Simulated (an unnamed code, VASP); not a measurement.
# Zn2SeS: VASP beside the unnamed code, part 2 of 2

Wanted: the spread between two codes on one cell, functional and k mesh. The cell is taken from a series of runs on this material, whose earlier steps may have relaxed, scaled, displaced or heated it; both programs get it as it stands.

VASP 6.6.1 and the unnamed code.

So far: Starting point; the unnamed code: zone-centre phonons, PBEsol with D4.

### Step 3. VASP: zone-centre phonons, PBEsol with D4

Level of this step: PBEsol with D4; plane waves and PAW (Zn, Se, S) (VASP).

The same cell, functional, mesh and smearing now go to VASP, with its own data sets.

Lines of VASP's logs that name or quote its potential files are left out.

INCAR

```
SYSTEM = Zn2SeS
PREC = Accurate
ENCUT = 500
EDIFF = 1E-08
NELM = 120
ISMEAR = -1
SIGMA = 0.05
LREAL = .FALSE.
ALGO = Normal
GGA = PS
IVDW = 13
NELECT = 35.6
NBANDS = 23
LORBIT = 11
LWAVE = .FALSE.
LCHARG = .FALSE.
ISIF = 2
IBRION = 6
NFREE = 2
POTIM = 0.015
NSW = 1
LASPH = .TRUE.
GGA_COMPAT = .FALSE.
KPAR = 2
```

POSCAR

```
Zn2SeS
1.0
    3.8613663361      0.0000000000      0.0000000000
    0.0000000000      3.8613663361      0.0000000000
    0.0000000000      0.0000000000      5.4597651621
Zn Se S
2 1 1
Direct
    0.5000000000      0.0000000000      0.7635396844
    0.0000000000      0.5000000000      0.2364603156
    0.0000000000      0.0000000000      0.5000000000
    0.5000000000      0.5000000000      0.0000000000
```

KPOINTS

```
Automatic mesh
0
Gamma
10 10 6
0 0 0
```

The projector-augmented-wave data sets are Zn, Se and S (PBE family, release 64).

Run with:

```bash
$ mpirun -np 2 vasp_std
```

Numbers of over 12 decimals in the logs are rounded to 6 here.

The program printed:

```text
[banner, memory and clock lines left out]
running    2 mpi-ranks, on    1 nodes
 distrk:  each k-point on    1 cores,    2 groups
 distr:  one band on    1 cores,    1 groups

 POSCAR found type information on POSCAR ZnSeS
 POSCAR found :  3 types and       4 ions
|                                                                             |
|               ----> ADVICE to this user running VASP <----                  |
|                                                                             |
|     You enforced a specific xc type in the INCAR file but a different       |
|     [... a line on the potential file left out ...]
|     I HOPE YOU KNOW WHAT YOU ARE DOING!                                     |
|                                                                             |

 LDA part: xc-table for (Slater+PW92), standard interpolation
 POSCAR, INCAR and KPOINTS ok, starting setup
 FFT: planning ... GRIDC
 FFT: planning ... GRID_SOFT
 FFT: planning ... GRID
 WAVECAR not read
 entering main loop
       N       E                     dE             d eps       ncg     rms          rms(c)
DAV:   1     0.221819753316E+03    0.22182E+03   -0.16219E+04  3864   0.173E+03
DAV:   2     0.418001702295E+01   -0.21764E+03   -0.21121E+03  4067   0.355E+02
DAV:   3    -0.152448845392E+02   -0.19425E+02   -0.19211E+02  4690   0.109E+02
DAV:   4    -0.156293471611E+02   -0.38446E+00   -0.38405E+00  4445   0.159E+01
DAV:   5    -0.156348743499E+02   -0.55272E-02   -0.55264E-02  4854   0.183E+00BRMIX: very serious problems
 the old and the new charge density differ
 old charge density:    36.00000 new   35.59999
BRMIX: very serious problems
 the old and the new charge density differ
 old charge density:    36.00000 new   35.59999
    0.841E+00
DAV:   6    -0.150450057588E+02    0.58987E+00   -0.23496E+00  4560   0.479E+01    0.652E+00
DAV:   7    -0.150447887914E+02    0.21697E-03   -0.10455E+00  4270   0.885E+00    0.318E+00
DAV:   8    -0.150382020945E+02    0.65867E-02   -0.28570E-02  5721   0.215E+00    0.849E-01
DAV:   9    -0.150373014169E+02    0.90068E-03   -0.10646E-02  4994   0.185E+00    0.173E-01
DAV:  10    -0.150372974389E+02    0.39780E-05   -0.66159E-04  4935   0.230E-01    0.110E-01
DAV:  11    -0.150373382764E+02   -0.40838E-04   -0.16179E-04  5121   0.106E-01    0.366E-02
DAV:  12    -0.150373492509E+02   -0.10975E-04   -0.30295E-05  4711   0.558E-02    0.525E-03
DAV:  13    -0.150373492370E+02    0.13945E-07   -0.35829E-06  5038   0.137E-02    0.249E-03
DAV:  14    -0.150373495453E+02   -0.30827E-06   -0.12598E-06  5512   0.102E-02    0.196E-03
DAV:  15    -0.150373494417E+02    0.10355E-06   -0.44243E-07  5318   0.109E-02    0.117E-03
DAV:  16    -0.150373494461E+02   -0.43519E-08   -0.40039E-08  4680   0.199E-03
   1 F= -.15784690E+02 E0= -.15778427E+02  d E =-.125262E-01
[... from here on, the cycles between the ionic steps are left out ...]
   2 F= -.15784032E+02 E0= -.15777763E+02  d E =-.125374E-01
   3 F= -.15784032E+02 E0= -.15777763E+02  d E =-.125375E-01
   7 F= -.15781581E+02 E0= -.15775438E+02  d E =-.122878E-01
   8 F= -.15783836E+02 E0= -.15777568E+02  d E =-.125353E-01
   9 F= -.15783836E+02 E0= -.15777568E+02  d E =-.125356E-01
  10 F= -.15783682E+02 E0= -.15777412E+02  d E =-.125399E-01
  11 F= -.15783682E+02 E0= -.15777412E+02  d E =-.125399E-01
  12 F= -.15783822E+02 E0= -.15777557E+02  d E =-.125302E-01
  13 F= -.15783822E+02 E0= -.15777557E+02  d E =-.125303E-01
  14 F= -.15783747E+02 E0= -.15777483E+02  d E =-.125289E-01
 Finite differences progress:
  Degree of freedom:   7/  7
  Displacement:        1/  2
  Total:              13/ 14
 bond charge predicted
       N       E                     dE             d eps       ncg     rms          rms(c)
DAV:   1    -0.150335954895E+02    0.28118E-02   -0.53288E-01  6974   0.260E+00    0.340E-01
DAV:   2    -0.150364955275E+02   -0.29000E-02   -0.31094E-02  7800   0.997E-01    0.154E-01
DAV:   3    -0.150364307386E+02    0.64789E-04   -0.43966E-04  7468   0.154E-01    0.101E-01
DAV:   4    -0.150364089658E+02    0.21773E-04   -0.20970E-04  8111   0.999E-02    0.206E-02
DAV:   5    -0.150364072238E+02    0.17421E-05   -0.51974E-05  7547   0.804E-02    0.145E-02
DAV:   6    -0.150364073712E+02   -0.14745E-06   -0.31690E-06  8746   0.489E-02    0.747E-03
DAV:   7    -0.150364072973E+02    0.73940E-07   -0.50410E-07  9409   0.200E-02    0.444E-03
DAV:   8    -0.150364073050E+02   -0.77498E-08   -0.13475E-07  9286   0.755E-03    0.117E-03
DAV:   9    -0.150364073061E+02   -0.10746E-08   -0.10108E-08  4628   0.273E-03
  15 F= -.15783747E+02 E0= -.15777483E+02  d E =-.125289E-01
 Finite differences progress:
  Degree of freedom:   7/  7
  Displacement:        2/  2
  Total:              14/ 14
```

OUTCAR, selected parts (step 3):

```text
NELECT = 35.6

 ion  position               nearest neighbor table
   1  0.500  0.000  0.764-   4 2.32   4 2.32   3 2.41   3 2.41
   2  0.000  0.500  0.236-   4 2.32   4 2.32   3 2.41   3 2.41
   3  0.000  0.000  0.500-   1 2.41   2 2.41   2 2.41   1 2.41
   4  0.500  0.500  0.000-   1 2.32   2 2.32   1 2.32   2 2.32

  LATTYP: Found a simple tetragonal cell.
 ALAT       =     3.8613663361
 C/A-ratio  =     1.4139464342

 Subroutine GETGRP returns: Found  8 space group operations
 (whereof  8 operations were pure point group operations)

The static configuration has the point symmetry D_2d.

 Found     84 irreducible k-points:

   k-points           NKPTS =     84   k-points in BZ     NKDIM =     84   number of bands    NBANDS=     23

   dimension x,y,z NGX =    28 NGY =   28 NGZ =   40
   dimension x,y,z NGXF=    56 NGYF=   56 NGZF=   80

   ENCUT  =  500.0 eV  36.75 Ry    6.06 a.u.   7.04  7.04  9.95*2*pi/ulx,y,z

 k-points in reciprocal lattice and weights: Automatic mesh
   0.00000000  0.00000000  0.00000000       0.002
   0.10000000  0.00000000  0.00000000       0.007
   0.20000000  0.00000000  0.00000000       0.007
   0.30000000  0.00000000  0.00000000       0.007
   0.40000000  0.00000000  0.00000000       0.007
   0.50000000  0.00000000  0.00000000       0.003
   0.10000000  0.10000000  0.00000000       0.007
   0.20000000  0.10000000  0.00000000       0.013
   0.30000000  0.10000000  0.00000000       0.013
[...]
21       6.1509      0.00000
    ...

 k-point     3 :       0.2000    0.0000    0.0000
  band No.  band energies     occupation
    ...
     13      -2.8112      2.00000
     14      -1.1179      2.00000
     15      -0.0945      2.00000
     16       0.4012      2.00000
     17       1.3912      1.94487
     18       1.9210      0.00176
     19       5.1040      0.00000
     20       5.7655      0.00000
     21       7.2456      0.00000
     22       7.8851      0.00000
    ...

 k-point     4 :       0.3000    0.0000    0.0000
  band No.  band energies     occupation
    ...
     13      -2.8135      2.00000
     14      -1.3618      2.00000
     15      -0.5886      2.00000
     16       0.1988      2.00000
     17       0.7395      2.00000
     18       1.7539      0.04866
     19       5.7272      0.00000
     20       6.1881      0.00000
     21       7.9028      0.00000
     22       8.3801      0.00000
    ...

 k-point     5 :       0.4000    0.0000    0.0000
  band No.  band energies     occupation
    ...
     14      -1.5295      2.00000
     15      -1.0893      2.00000
     16       0.0182      2.00000
     17       0.5229      2.00000
     18       1.5277      1.39366
     19       6.1881      0.00000
     20       6.6280      0.00000
     21       8.2099      0.00000
     22       8.5987      0.00000
     23       9.0941      0.00000

  DFT-D4 for vdW energy calculation

  Edisp (eV):   -0.74734

  Total      -3.56747    -3.37930    -3.27350     0.00000     0.00000     0.00000
  in kB     -70.21258   -66.50916   -64.42680     0.00000     0.00000     0.00000
  external pressure =      -67.05 kB  Pullay stress =        0.00 kB

  energy-cutoff  :      500.00
  volume of cell :       81.41
      direct lattice vectors                 reciprocal lattice vectors
     3.861366336  0.000000000  0.000000000     0.258975687  0.000000000  0.000000000
     0.000000000  3.861366336  0.000000000     0.000000000  0.258975687  0.000000000
     0.000000000  0.000000000  5.459765162     0.000000000  0.000000000  0.183158061

 POSITION                                       TOTAL-FORCE (eV/Angst)
 -----------------------------------------------------------------------------------
      1.93068      0.00000      4.16875         0.000000      0.000000      0.107640
      0.00000      1.93068      1.29102         0.000000      0.000000     -0.192912
      0.00000      0.00000      2.72988         0.000000      0.000000     -0.040495
      1.93068      1.93068     -0.01500         0.000000      0.000000      0.125767
 -----------------------------------------------------------------------------------
    total drift:                               -0.000000      0.000000     -0.000307

  FREE ENERGIE OF THE ION-ELECTRON SYSTEM (eV)
  ---------------------------------------------------
  free  energy   TOTEN  =       -15.7837473391 eV

  energy  without entropy=      -15.7712183946  energy(sigma->0) =      -15.77748287

 Eigenvectors and eigenvalues of the dynamical matrix
 ----------------------------------------------------

   1 f  =    8.798576 THz    55.283086 2PiTHz  293.488917 cm-1    36.387972 meV
             X         Y         Z           dx          dy          dz
      1.930683  0.000000  4.168747    -0.014358    0.446705   -0.000000
      0.000000  1.930683  1.291018     0.164468   -0.038997    0.000000
      0.000000  0.000000  2.729883     0.053097    0.144214   -0.000000
      1.930683  1.930683  0.000000    -0.298831   -0.811641   -0.000000

   2 f  =    8.798576 THz    55.283086 2PiTHz  293.488917 cm-1    36.387972 meV
             X         Y         Z           dx          dy          dz
      1.930683  0.000000  4.168747    -0.038997   -0.164468   -0.000000
      0.000000  1.930683  1.291018     0.446705    0.014358    0.000000
      0.000000  0.000000  2.729883     0.144214   -0.053097    0.000000
      1.930683  1.930683  0.000000    -0.811641    0.298831    0.000000

   3 f  =    8.594599 THz    54.001456 2PiTHz  286.684955 cm-1    35.544388 meV
             X         Y         Z           dx          dy          dz
      1.930683  0.000000  4.168747    -0.000000   -0.000000    0.239509
      0.000000  1.930683  1.291018     0.000000    0.000000    0.239509
      0.000000  0.000000  2.729883     0.000000   -0.000000    0.153859
      1.930683  1.930683  0.000000    -0.000000    0.000000   -0.928223

   4 f  =    6.541131 THz    41.099141 2PiTHz  218.188660 cm-1    27.051934 meV
             X         Y         Z           dx          dy          dz
      1.930683  0.000000  4.168747    -0.368387    0.106703    0.000000
      0.000000  1.930683  1.291018    -0.066129    0.594414    0.000000
      0.000000  0.000000  2.729883     0.367756   -0.593396   -0.000000
      1.930683  1.930683  0.000000     0.046648   -0.075269    0.000000

   5 f  =    6.541131 THz    41.099141 2PiTHz  218.188660 cm-1    27.051934 meV
             X         Y         Z           dx          dy          dz
      1.930683  0.000000  4.168747     0.594414    0.066129    0.000000
      0.000000  1.930683  1.291018     0.106703    0.368387   -0.000000
      0.000000  0.000000  2.729883    -0.593396   -0.367756   -0.000000
      1.930683  1.930683  0.000000    -0.075269   -0.046648    0.000000

   6 f  =    6.316080 THz    39.685104 2PiTHz  210.681768 cm-1    26.121198 meV
             X         Y         Z           dx          dy          dz
      1.930683  0.000000  4.168747     0.000000   -0.000000    0.413718
      0.000000  1.930683  1.291018     0.000000   -0.000000    0.413718
      0.000000  0.000000  2.729883    -0.000000    0.000000   -0.807043
      1.930683  1.930683  0.000000    -0.000000    0.000000    0.079730

   7 f  =    5.872935 THz    36.900736 2PiTHz  195.900008 cm-1    24.288495 meV
             X         Y         Z           dx          dy          dz
      1.930683  0.000000  4.168747     0.000000    0.000000   -0.707107
      0.000000  1.930683  1.291018    -0.000000    0.000000    0.707107
      0.000000  0.000000  2.729883    -0.000000   -0.000000   -0.000000
      1.930683  1.930683  0.000000     0.000000    0.000000    0.000000

   8 f  =    2.223872 THz    13.973001 2PiTHz   74.180393 cm-1     9.197192 meV
             X         Y         Z           dx          dy          dz
      1.930683  0.000000  4.168747     0.474808    0.163287    0.000000
      0.000000  1.930683  1.291018    -0.676570   -0.114592   -0.000000
      0.000000  0.000000  2.729883     0.395184   -0.095376    0.000000
      1.930683  1.930683  0.000000    -0.324961    0.078428   -0.000000

   9 f  =    2.223872 THz    13.973001 2PiTHz   74.180393 cm-1     9.197192 meV
             X         Y         Z           dx          dy          dz
      1.930683  0.000000  4.168747     0.114592   -0.676570   -0.000000
      0.000000  1.930683  1.291018    -0.163287    0.474808    0.000000
      0.000000  0.000000  2.729883     0.095376    0.395184    0.000000
      1.930683  1.930683  0.000000    -0.078428   -0.324961    0.000000

  10 f/i=    0.014528 THz     0.091284 2PiTHz    0.484610 cm-1     0.060084 meV
             X         Y         Z           dx          dy          dz
      1.930683  0.000000  4.168747     0.000000    0.000000   -0.521031
      0.000000  1.930683  1.291018     0.000000    0.000000   -0.521031
      0.000000  0.000000  2.729883     0.000000    0.000000   -0.570096
      1.930683  1.930683  0.000000     0.000000    0.000000   -0.363379

  11 f/i=    0.019046 THz     0.119672 2PiTHz    0.635319 cm-1     0.078770 meV
             X         Y         Z           dx          dy          dz
      1.930683  0.000000  4.168747     0.053698   -0.519929   -0.000000
      0.000000  1.930683  1.291018     0.053953   -0.517473   -0.000000
      0.000000  0.000000  2.729883     0.058729   -0.565955   -0.000000
      1.930683  1.930683  0.000000     0.037549   -0.361852   -0.000000

  12 f/i=    0.019046 THz     0.119672 2PiTHz    0.635319 cm-1     0.078770 meV
             X         Y         Z           dx          dy          dz
      1.930683  0.000000  4.168747    -0.517473   -0.053953   -0.000000
      0.000000  1.930683  1.291018    -0.519929   -0.053698   -0.000000
      0.000000  0.000000  2.729883    -0.565955   -0.058729   -0.000000
      1.930683  1.930683  0.000000    -0.361852   -0.037549   -0.000000

 ELASTIC MODULI CONTR FROM IONIC RELAXATION (kBar)
 Direction    XX          YY          ZZ          XY          YZ          ZX
 --------------------------------------------------------------------------------
 XX        -376.6245    371.8509      0.9565      0.0000      0.0000     -0.0000
 YY         371.8509   -376.6245      0.9565      0.0000     -0.0000      0.0000
 ZZ           0.9565      0.9565     -0.3833      0.0000      0.0000     -0.0000
 XY           0.0000      0.0000      0.0000      0.0000      0.0000      0.0000
 YZ           0.0000     -0.0000      0.0000      0.0000   -368.5001      0.0000
 ZX          -0.0000      0.0000     -0.0000      0.0000      0.0000   -368.5000
 --------------------------------------------------------------------------------

 total charge
# of ion       s       p       d       tot
------------------------------------------
    1        0.535   0.482   9.777  10.793
    2        0.535   0.482   9.777  10.793
    3        1.442   2.373   0.035   3.850
    4        1.314   2.361   0.000   3.675
--------------------------------------------------
tot          3.827   5.697  19.588  29.112

[... 1 further part left out ...]
```

The cell is charged against a uniform background.

Levels, forces or a CONTCAR printed for this step are those of its last displaced cell, not of the structure at rest.

### Step 4. Side by side

Known differences besides the potentials themselves: the cutoff is 420 eV in the unnamed code and 500 eV in VASP; the unnamed code makes its cores anew for this functional, VASP keeps those of its PBE data sets; the unnamed code takes the dispersion share of the force constants at frozen C6 weights, VASP differentiates the full forces; VASP uses finite displacements, the unnamed code perturbation theory. Total energies have different zeros and are not compared.

Both answers:

```csv
quantity,unnamed code,VASP,difference
optical mode 1 to 2 (cm⁻¹),77.7,74.2,+4.68 %
optical mode 3 (cm⁻¹),196.0,195.9,+0.05 %
optical mode 4 (cm⁻¹),209.8,210.7,-0.44 %
optical mode 5 to 6 (cm⁻¹),217.2,218.2,-0.45 %
optical mode 7 (cm⁻¹),286.2,286.7,-0.17 %
optical mode 8 to 9 (cm⁻¹),292.9,293.5,-0.21 %
```

Modes are paired by rising frequency, not by their patterns, so a pair may set unlike modes beside each other; they are those without the splitting of longitudinal modes. The cell carries a charge of +0.4 e against a uniform background, so its pressure also hangs on how the neutralising background is counted, and in a defect's cell a gap may be the spacing between its levels.

### Step 5. Summary of results

```json
{"r.m.s. difference of the optical zone-centre modes, each program's sorted by frequency (zone-centre phonons, PBEsol with D4)": "1.8 cm⁻¹", "difference in optical mode 1 to 2 (zone-centre phonons, PBEsol with D4)": "+4.7 %"}
```

**Reading.** The r.m.s. difference of the optical zone-centre modes, each program's sorted by frequency is 1.8 cm⁻¹ (zone-centre phonons, PBEsol with D4). The data sets hold unlike numbers of valence electrons (45.6 in the unnamed code and 35.6 in VASP), so part of the differences may come from the potentials. Among the rows given in per cent, the largest difference of the zone-centre phonons, PBEsol with D4 pair is in optical mode 1 to 2, +4.7 %. 1 further pair of this series is not shown here. How closely two codes agree says nothing of how well the functional describes the real material.

[Lines on the potential files, build, host, timing and source positions are cut from VASP's logs without a mark.]

[Logs are printed without paths, hosts, clocks, repeated set-up lines and the standing remarks that a program may print on its own settings, such as how far it seeks lower states.]

[Hosts, paths, dates, database ids (printed as entryN), source tags and the programs' standing remarks are cut or masked in the printed files.]

[VASP runs that did not converge can be left out without a line of their own.]
